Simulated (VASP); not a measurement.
# Settings for PbS: G0W0 on PBEsol

PbS, Fm-3m (no. 225), 2 atoms in the cell. PBEsol, GW; PAW potentials Pb_d_GW, S_GW (PBE set). VASP 6.6.1.

Wanted: quasiparticle gap at the zone centre within 0.1 eV; correction of the gap between the band edges on the mesh within 0.1 eV.

GW scheme: G0W0; Iterations: 1.

Correction of the gap between the band edges on the mesh: the quasiparticle gap less the starting one, each between the band edges on the mesh, wherever they lie.

POSCAR:
```
PbS
1.0
    0.0000000000      2.9657500000      2.9657500000
    2.9657500000      0.0000000000      2.9657500000
    2.9657500000      2.9657500000      0.0000000000
Pb S
1 1
Direct
    0.0000000000      0.0000000000      0.0000000000
    0.5000000000      0.5000000000      0.5000000000
```

The series start from Grid for exchange (PRECFOCK): Normal; Response cutoff (eV): 100; Band count (at most all that the basis holds): filled + 1.5 x plane waves under ENCUTGW; Orbital cutoff (eV): 300; k mesh: 4 4 4; Frequency points: 96; Groups of k points: 1. Each series keeps the choices made before it, and each single choice may use up half of a tolerance. Times cover all steps of a run.

## Grid for exchange (PRECFOCK)

| Grid for exchange (PRECFOCK) | Quasiparticle gap at the zone centre (eV) | Correction of the gap between the band edges on the mesh (eV) | Time (s) |
|---|---|---|---|
| Normal | 7.36 | 0.34 | 155 |
| Fast | 7.36 | 0.34 | 118 |
| Low | 7.36 | 0.34 | 97 |

Chosen: Low, the fastest of those that stay within half of the tolerance.

## Response cutoff (eV)

| Response cutoff (eV) | Quasiparticle gap at the zone centre (eV) | Correction of the gap between the band edges on the mesh (eV) | Time (s) |
|---|---|---|---|
| 50 | 7.39 | 0.15 | 41 |
| 100 | 7.36 | 0.34 | 97 |
| 150 | 7.38 | 0.43 | 144 |
| 200 (reference) | 7.41 | 0.48 | 260 |

Chosen: 150, the loosest value from which every tighter one stays within half of the tolerance.

## Band count (at most all that the basis holds)

| Band count (at most all that the basis holds) | Quasiparticle gap at the zone centre (eV) | Correction of the gap between the band edges on the mesh (eV) | Time (s) |
|---|---|---|---|
| filled + 0.15 x plane waves under ENCUTGW | 7.51 | 0.21 | 40 |
| filled + 0.4 x plane waves under ENCUTGW | 7.43 | 0.36 | 54 |
| filled + 0.8 x plane waves under ENCUTGW | 7.40 | 0.41 | 87 |
| filled + 1.5 x plane waves under ENCUTGW | 7.38 | 0.43 | 144 |
| filled + 2.0 x plane waves under ENCUTGW (reference) | 7.38 | 0.43 | 188 |

Chosen: filled + 0.8 x plane waves under ENCUTGW.

## Orbital cutoff (eV)

| Orbital cutoff (eV) | Quasiparticle gap at the zone centre (eV) | Correction of the gap between the band edges on the mesh (eV) | Time (s) |
|---|---|---|---|
| 250 | 7.41 | 0.40 | 85 |
| 300 | 7.40 | 0.41 | 87 |
| 450 (reference) | 7.41 | 0.42 | 118 |

Chosen: 250.

## k mesh

| k mesh | Quasiparticle gap at the zone centre (eV) | Correction of the gap between the band edges on the mesh (eV) | Time (s) |
|---|---|---|---|
| 4 4 4 | 7.41 | 0.40 | 85 |
| 6 6 6 (reference) | 7.46 | 0.46 | 552 |

Chosen: 6 6 6; the next looser run is off by more than half of the tolerance, so convergence isn't shown beyond this value.

## Frequency points

| Frequency points | Quasiparticle gap at the zone centre (eV) | Correction of the gap between the band edges on the mesh (eV) |
|---|---|---|
| 32 | 7.57 | 0.54 |
| 48 | 7.53 | 0.51 |
| 64 | 7.49 | 0.49 |
| 96 | 7.46 | 0.46 |
| 144 (reference) | 7.43 | 0.43 |

Chosen: 96.

## Groups of k points

| Groups of k points | Quasiparticle gap at the zone centre (eV) | Correction of the gap between the band edges on the mesh (eV) | Time (s) |
|---|---|---|---|
| 1 | 7.46 | 0.46 | 552 |
| 4 | 7.46 | 0.46 | 534 |

Chosen: 1; no other choice that stays within half of the tolerance saves 30 % of the time.

Also changed on the way: bands in all (NBANDS): 184.

A joint check of all choices isn't shown.

## The input

INCAR.step1:
```
  PREC = Accurate
  ENCUT = 250
  ISMEAR = 0
  SIGMA = 0.05
  LASPH = T
  LREAL = F
  GGA = PS
  ALGO = Normal
  EDIFF = 1E-8
  NELM = 150
  LWAVE = T
  LCHARG = F
```

INCAR.step2, as INCAR.step1 but for:
```
- ALGO = Normal
- NELM = 150
+ ALGO = Exact
+ NELM = 1
+ ISTART = 1
+ NBANDS = 184
+ LOPTICS = T
```

INCAR.step3:
```
  PREC = Accurate
  ENCUT = 250
  ISMEAR = 0
  SIGMA = 0.05
  LASPH = T
  LREAL = F
  GGA = PS
  ALGO = EVGW0
  NBANDS = 184
  NBANDSGW = 15
  ENCUTGW = 150
  NOMEGA = 96
  PRECFOCK = Low
  ISTART = 1
  LWAVE = F
  LCHARG = F
  NELMGW = 1
  OMEGAMAX = 20
```

KPOINTS:
```
Automatic mesh
0
Gamma
  6 6 6
  0 0 0
```

Commands (each step's output is kept before the next begins):
```
cat potpaw_PBE.64/Pb_d_GW/POTCAR potpaw_PBE.64/S_GW/POTCAR > POTCAR
cp INCAR.step1 INCAR
mpirun -np 4 vasp_std > vasp.out
cp INCAR.step2 INCAR
mpirun -np 4 vasp_std > vasp.out
cp INCAR.step3 INCAR
mpirun -np 4 vasp_std > vasp.out
```

Limits: spin-orbit coupling is left out, which can change the gap by several tenths of an eV or more with Pb.

The chosen input took VASP 6.6.1 552 s on 4 cores (Intel Xeon Platinum 8259CL @ 2.50GHz (Skylake/Cascade Lake)), a shared host.

## An input that fails: NOMEGA = 3

It runs to its end, but against the unchanged starting input it is off by 0.05 eV in the quasiparticle gap at the zone centre, 0.40 eV in the correction of the gap between the band edges on the mesh.

Frequency points: 96 becomes 3.

Changes against the starting input:
```
(step 3)
- NOMEGA = 96
+ NOMEGA = 3
```
